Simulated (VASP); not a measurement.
# MoW (Cmmm) in VASP: further runs

One crystal, MoW, is run at these levels: PBE; tasks: single point.

All numbers are computed with VASP 6.6.1; they aren't measurements. Logs are shortened: lines on timing, memory, paths and dates and some standing lists are left out, and cuts for length are marked.

### Step 1. The crystal as given

It takes space group Cmmm (No. 65, orthorhombic). Conventional cell: a = 3.159 Å, b = 4.469 Å, c = 4.487 Å, α = 90.00°, β = 90.00°, γ = 90.00°. W (site symmetry mmm) has 4 W at 2.74 Å and 4 Mo at 2.74 Å as nearest neighbours. Mo (site symmetry mmm) has 4 Mo at 2.74 Å and 4 W at 2.74 Å as nearest neighbours.

The cell comes from a database or a generator and needn't be the stable form of this composition.

### Step 2. Single point, PBE

INCAR reads:

```
PREC = Accurate
ENCUT = 520
EDIFF = 1E-7
ISMEAR = -1
SIGMA = 0.05
LREAL = False
LASPH = True
NELM = 100
ALGO = Fast
ISIF = 2
LWAVE = False
LCHARG = False
GGA = PE
NBANDS = 21
```

KPOINTS reads:

```
regular mesh
0
Gamma
  16 16 9
```

POSCAR reads:

```
MoW
1.0
    1.5792827000     -2.2342993900      0.0000000000
    1.5792827000      2.2342993900      0.0000000000
    0.0000000000      0.0000000000      4.4865940400
W Mo
1 1
Direct
    0.5000000000      0.5000000000      0.5000000000
    0.0000000000      0.0000000000      0.0000000000
```

Potentials or basis: VASP PAW PBE potentials, release 64 (W_sv, Mo_sv).

Launch:

```console
> cat potpaw_PBE.64/W_sv/POTCAR potpaw_PBE.64/Mo_sv/POTCAR > POTCAR
> mpirun -np 1 vasp_std > vasp.out
```

OUTCAR:

```text
PREC = Accurate
   ENCUT = 520
   EDIFF = 1E-7
   ISMEAR = -1
   LREAL = False
   LASPH = True
   NELM = 100
   ISIF = 2
   GGA = PE

 ion  position               nearest neighbor table
   1  0.500  0.500  0.500-   2 2.74   2 2.74   2 2.74   2 2.74   2 3.17   2 3.17   2 3.17   2 3.17

   2  0.000  0.000  0.000-   1 2.74   1 2.74   1 2.74   1 2.74   1 3.17   1 3.17   1 3.17   1 3.17

  LATTYP: Found a base centered orthorhombic cell.
 ALAT       =     3.1585654000
 B/A-ratio  =     1.4147558192
 C/A-ratio  =     1.4204531082

  Lattice vectors:

 A1 = (   1.5792827000,  -2.2342993900,   0.0000000000)
 A2 = (   1.5792827000,   2.2342993900,   0.0000000000)
 A3 = (   0.0000000000,   0.0000000000,   4.4865940400)

Analysis of symmetry for initial positions (statically):
=====================================================================
 Subroutine PRICEL returns:
 Original cell was already a primitive cell.

 Routine SETGRP: Setting up the symmetry group for a
 base centered orthorhombic supercell.

 Subroutine GETGRP returns: Found  8 space group operations
 (whereof  8 operations were pure point group operations)
 out of a pool of  8 trial point group operations.

The static configuration has the point symmetry D_2h.

Analysis of symmetry for dynamics (positions and initial velocities):
=====================================================================
 Subroutine PRICEL returns:
 Original cell was already a primitive cell.

 Routine SETGRP: Setting up the symmetry group for a
 base centered orthorhombic supercell.

 Subroutine GETGRP returns: Found  8 space group operations
 (whereof  8 operations were pure point group operations)
 out of a pool of  8 trial point group operations.

The dynamic configuration has the point symmetry D_2h.

 Subroutine INISYM returns: Found  8 space group operations
 (whereof  8 operations are pure point group operations),
 and found     1 'primitive' translations

----------------------------------------------------------------------------------------

                                     Primitive cell

  volume of cell :      31.6627

  direct lattice vectors                    reciprocal lattice vectors
     1.579282700 -2.234299390  0.000000000     0.316599428 -0.223783796  0.000000000
     1.579282700  2.234299390  0.000000000     0.316599428  0.223783796  0.000000000
     0.000000000  0.000000000  4.486594040     0.000000000  0.000000000  0.222886223

  length of vectors
     2.736097149  2.736097149  4.486594040     0.387703992  0.387703992  0.222886223

  position of ions in fractional coordinates (direct lattice)
     0.500000000  0.500000000  0.500000000
     0.000000000  0.000000000  0.000000000

  ion indices of the primitive-cell ions
   primitive index   ion index
                 1           1
                 2           2

----------------------------------------------------------------------------------------

 KPOINTS: regular mesh

Automatic generation of k-mesh.
 Grid dimensions read from file:
 generate k-points for:   16   16    9

 Generating k-lattice:

  Cartesian coordinates                     Fractional coordinates (reciprocal lattice)
     0.019787464 -0.013986487  0.000000000     0.062500000  0.000000000  0.000000000
     0.019787464  0.013986487  0.000000000     0.000000000  0.062500000  0.000000000
     0.000000000  0.000000000  0.024765136     0.000000000  0.000000000  0.111111111

  Length of vectors
     0.024231500  0.024231500  0.024765136

  Shift w.r.t. Gamma in fractional coordinates (k-lattice)
     0.000000000  0.000000000  0.000000000

 Subroutine IBZKPT returns following result:
 ===========================================

 Found    365 irreducible k-points:

 Following reciprocal coordinates:
            Coordinates               Weight
  0.000000  0.000000  0.000000      1.000000
  0.062500  0.000000  0.000000      4.000000
  0.125000  0.000000  0.000000      4.000000
  0.187500 -0.000000  0.000000      4.000000
  0.250000  0.000000  0.000000      4.000000
  0.312500  0.000000  0.000000      4.000000
[... 16 lines left out ...]
 -0.125000  0.062500  0.000000      4.000000
 -0.062500  0.062500  0.000000      2.000000
 [... further k-points ...]
   k-points           NKPTS =    365   k-points in BZ     NKDIM =    365   number of bands    NBANDS=     21
   number of dos      NEDOS =    301   number of ions     NIONS =      2
   total plane-waves  NPLWV =  14400
   dimension x,y,z NGX =    20 NGY =   20 NGZ =   36
   dimension x,y,z NGXF=    40 NGYF=   40 NGZF=   72
   ions per type =               1   1
   NGX,Y,Z   is equivalent  to a cutoff of  12.15, 12.15, 13.34 a.u.
   NGXF,Y,Z  is equivalent  to a cutoff of  24.30, 24.30, 26.68 a.u.
 SYSTEM =  unknown system
   PREC   = accura    normal or accurate (medium, high low for compatibility)
   ISTART =      0    job   : 0-new  1-cont  2-samecut
   ICHARG =      2    charge: 1-file 2-atom 10-const
   ISPIN  =      1    spin polarized calculation?
   LNONCOLLINEAR =      F non collinear calculations
   LSORBIT =      F    spin-orbit coupling
   LASPH  =      T    aspherical Exc in radial PAW
   ENCUT  =  520.0 eV  38.22 Ry    6.18 a.u.   5.09  5.09  8.34*2*pi/ulx,y,z
   NELM   =    100;   NELMIN=  2; NELMDL= -5     # of ELM steps
   EDIFF  = 0.1E-06   stopping-criterion for ELM
   LREAL  =      F    real-space projection
   EDIFFG = 0.1E-05   stopping-criterion for IOM
   NSW    =      0    number of steps for IOM
   IBRION =     -1    ionic relax: 0-MD 1-quasi-New 2-CG
   NFREE  =      0    steps in history (QN), initial steepest desc. (CG)
   ISIF   =      2    stress and relaxation
   ISYM   =      2    0-nonsym 1-usesym 2-fastsym
   POTIM  = 0.5000    time-step for ionic-motion
   TEBEG  =    0.0;   TEEND  =   0.0 temperature during run
   PSTRESS=    0.0 pullay stress
   NELECT =      28.0000    total number of electrons
   NUPDOWN=      -1.0000    fix difference up-down
   EMIN   =  10.00;   EMAX   =-10.00  energy-range for DOS
   EFERMI =   0.00;   METHOD = LEGACY
   ISMEAR =    -1;   SIGMA  =   0.05  broadening in eV -4-tet -1-fermi 0-gaus
   EFERMI_NEDOS =   21; number of points for ismear=-14 and -15
   IALGO  =     68    algorithm
   IMIX   =      4    mixing-type and parameters
     AMIX     =   0.40;   BMIX     =  1.00
     AMIX_MAG =   1.60;   BMIX_MAG =  1.00
  volume/ion in A,a.u.               =      15.83       106.84
  Fermi-wavevector in a.u.,A,eV,Ry     =   1.571369  2.969457 33.595511  2.469200
  Thomas-Fermi vector in A             =   2.672963
   LORBIT       =      0    0 simple, 1 ext, 2 COOP (PROOUT), +10 PAW based schemes
   GGA     = PE    functional components
   LHFCALC =     F    Hartree Fock is set to
   AEXX    =    0.0000 exact exchange contribution
   IVDW    =     0    specifies the selected vdW correction
   LEPSILON=     F    determine dielectric tensor
   LRPA    =     F    only Hartree local field effects (RPA)
 non-spin polarized calculation
 RMM-DIIS sequential band-by-band and
  energy-cutoff  :      520.00
  volume of cell :       31.66
 maximum number of plane-waves:       870
   NGX = 11   NGY = 11   NGZ = 17

 number of electron      28.0000004 magnetization

 Free energy of the ion-electron system (eV)
  ---------------------------------------------------
  ext. energy  EPLUGINS =         0.00000000
  ---------------------------------------------------
  free energy    TOTEN  =       -23.89767798 eV

  energy without entropy =      -23.88902543  energy(sigma->0) =      -23.89335171

 E-fermi :  11.9245     XC(G=0): -13.4854

 val. band max:       11.9225980718   @ k =  -0.1250   0.0625   0.3333
 cond. band min:      11.9273952082   @ k =  -0.3125   0.3125   0.4444
 fundamental gap:      0.0047971364
 Fermi energy:        11.9245019241

 k-point     1 :       0.0000    0.0000    0.0000
  band No.  band energies     occupation
      1     -62.1864      2.00000
      2     -49.2466      2.00000
      3     -26.5844      2.00000
      4     -26.0263      2.00000
      5     -25.7892      2.00000
      6     -23.2179      2.00000
[... 13 lines left out ...]
     20      17.2974      0.00000
     21      23.6744      0.00000

 k-point     2 :       0.0625    0.0000    0.0000
  band No.  band energies     occupation
      1     -62.1838      2.00000
      2     -49.2418      2.00000
      3     -26.5759      2.00000
      4     -26.0455      2.00000
      5     -25.8094      2.00000
      6     -23.2187      2.00000
[... 13 lines left out ...]
     20      17.5511      0.00000
     21      23.3194      0.00000

 k-point     3 :       0.1250    0.0000    0.0000
  band No.  band energies     occupation
      1     -62.1763      2.00000
      2     -49.2281      2.00000
      3     -26.5517      2.00000
      4     -26.1147      2.00000
      5     -25.8513      2.00000
      6     -23.2210      2.00000
[... 13 lines left out ...]
     20      18.3198      0.00000
     21      22.6050      0.00000

 k-point     4 :       0.1875   -0.0000    0.0000
  band No.  band energies     occupation
      1     -62.1652      2.00000
      2     -49.2075      2.00000
      3     -26.5151      2.00000
      4     -26.2449      2.00000
      5     -25.8845      2.00000
      6     -23.2247      2.00000
[... 13 lines left out ...]
     20      19.4595      0.00000
     21      22.0162      0.00000

 k-point     5 :       0.2500    0.0000    0.0000
  band No.  band energies     occupation
      1     -62.1520      2.00000
      2     -49.1832      2.00000
      3     -26.4714      2.00000
      4     -26.4138      2.00000
      5     -25.9043      2.00000
      6     -23.3007      2.00000
[... 13 lines left out ...]
     20      20.7760      0.00000
     21      21.4117      0.00000
[... 382 lines left out ...]
     20      20.2356      0.00000
     21      21.8222      0.00000

 k-point    22 :      -0.1875    0.0625    0.0000
  band No.  band energies     occupation
      1     -62.1645      2.00000
      2     -49.2065      2.00000
      3     -26.5253      2.00000
      4     -26.2149      2.00000
      5     -25.9141      2.00000
      6     -23.2085      2.00000
[... 13 lines left out ...]
     20      18.8495      0.00000
     21      22.4018      0.00000

 k-point    23 :      -0.1250    0.0625    0.0000
  band No.  band energies     occupation
      1     -62.1751      2.00000
      2     -49.2260      2.00000
      3     -26.5567      2.00000
      4     -26.0929      2.00000
      5     -25.8831      2.00000
      6     -23.2096      2.00000
[... 13 lines left out ...]
     20      17.6952      0.00000
     21      22.8644      0.00000

 k-point    24 :      -0.0625    0.0625    0.0000
  band No.  band energies     occupation
      1     -62.1819      2.00000
      2     -49.2384      2.00000
      3     -26.5744      2.00000
      4     -26.0445      2.00000
      5     -25.8344      2.00000
      6     -23.2132      2.00000
[... 13 lines left out ...]
     20      17.2590      0.00000
     21      23.1406      0.00000

 [... further k-points ...]

------------------------ aborting loop because EDIFF is reached ----------------------------------------

  FORCE on cell =-STRESS in cart. coord.  units (eV):
  Direction    XX          YY          ZZ          XY          YZ          ZX
  --------------------------------------------------------------------------------------
  -------------------------------------------------------------------------------------
  Total        0.6898864      0.6617686      0.3968115     -0.0000000      0.0000000      0.0000000
  in kB       34.9092229     33.4864217     20.0792181     -0.0000000      0.0000000      0.0000000
  external PRESSURE =      29.4916209 kB  Pullay stress =       0.0000000 kB

 VOLUME and BASIS-vectors are now :
 -----------------------------------------------------------------------------
  energy-cutoff  :      520.00
  volume of cell :       31.66
      direct lattice vectors                 reciprocal lattice vectors
     1.579282700 -2.234299390  0.000000000     0.316599428 -0.223783796  0.000000000
     1.579282700  2.234299390  0.000000000     0.316599428  0.223783796  0.000000000
     0.000000000  0.000000000  4.486594040     0.000000000  0.000000000  0.222886223

 POSITION                                       TOTAL-FORCE (eV/Angst)
 -----------------------------------------------------------------------------------
      1.57928      0.00000      2.24330         0.000000      0.000000      0.000000
      0.00000      0.00000      0.00000        -0.000000     -0.000000      0.000000
 -----------------------------------------------------------------------------------
    total drift:                                0.000000      0.000000      0.000000

  FREE ENERGIE OF THE ION-ELECTRON SYSTEM (eV)
  ---------------------------------------------------
  free  energy   TOTEN  =       -23.8976779833 eV

  energy  without entropy=      -23.8890254280  energy(sigma->0) =      -23.89335171
```

It took 1.7 min on 1 thread of AMD EPYC 9R45 (Zen 5), shared host; peak memory 0.3 GiB.

Results:

| Quantity | Value |
| --- | --- |
| Free energy | -23.8977 eV |
| Pressure | 2.9 GPa |
| Band gap on the k mesh | none (metal or under the smearing width) |

### Step 3. Single point, PBE

INCAR reads:

```
SYSTEM = MoW
ALGO = Fast ; EDIFF = 1E-6
ENCUT = 520 ; GGA = PE
ISIF = 2 ; ISMEAR = -1
LASPH = .TRUE. ; LCHARG = .FALSE.
LREAL = .FALSE. ; LWAVE = .FALSE.
NBANDS = 21 ; NELM = 100
PREC = Accurate ; SIGMA = 0.05
```

KPOINTS reads:

```
k-points
0
G
  16 16 9
  0 0 0
```

POSCAR: that of step 2 with these lines changed.

```diff
@@ -9,2 +9,2 @@
     0.5000000000      0.5000000000      0.5000000000
-    0.0000000000      0.0000000000      0.0000000000
+    0.0000000000      0.0000000000     -0.0022288622
```

Potentials or basis: VASP PAW PBE potentials, release 64 (W_sv, Mo_sv).

Launch:

```console
> cat potpaw_PBE.64/W_sv/POTCAR potpaw_PBE.64/Mo_sv/POTCAR > POTCAR
> mpirun -np 1 vasp_std > vasp.out
```

Run time: 97 s. Hardware: 1 thread of AMD EPYC 9R45 (Zen 5), shared host; peak memory 0.3 GiB.

Results (log left out):

```yaml
Free_energy: -23.8970 eV
Pressure: 2.9 GPa
Largest_force: 0.142 eV/Å
Band_gap_on_the_k_mesh: none (metal or under the smearing width)
```

Forces in eV/Å, atoms in the order of the input:
```
W    0.000  0.000 -0.142
Mo   0.000  0.000  0.142
```

Stress tensor (GPa, compression positive):
```
3.48 0.00 0.00
0.00 3.35 0.00
0.00 0.00 2.01
```

Levels at points of the mesh, in eV from the Fermi level:
```csv
k point,band 10,band 11,band 12,band 13,band 14,band 15,band 16,band 17,band 18,band 19
"(0.00, 0.00, 0.00)",-5.61,-3.44,-1.31,-1.31,-1.25,1.08,1.62,1.78,2.25,2.93
"(0.50, 0.00, 0.00)",-4.06,-3.14,-3.06,-2.06,-1.87,1.22,1.94,2.41,3.20,5.90
"(0.50, 0.50, 0.00)",-5.59,-5.53,-3.43,1.14,1.83,2.64,4.16,4.47,4.51,5.85
```

Spin-orbit coupling is left out, which matters for the levels of W.
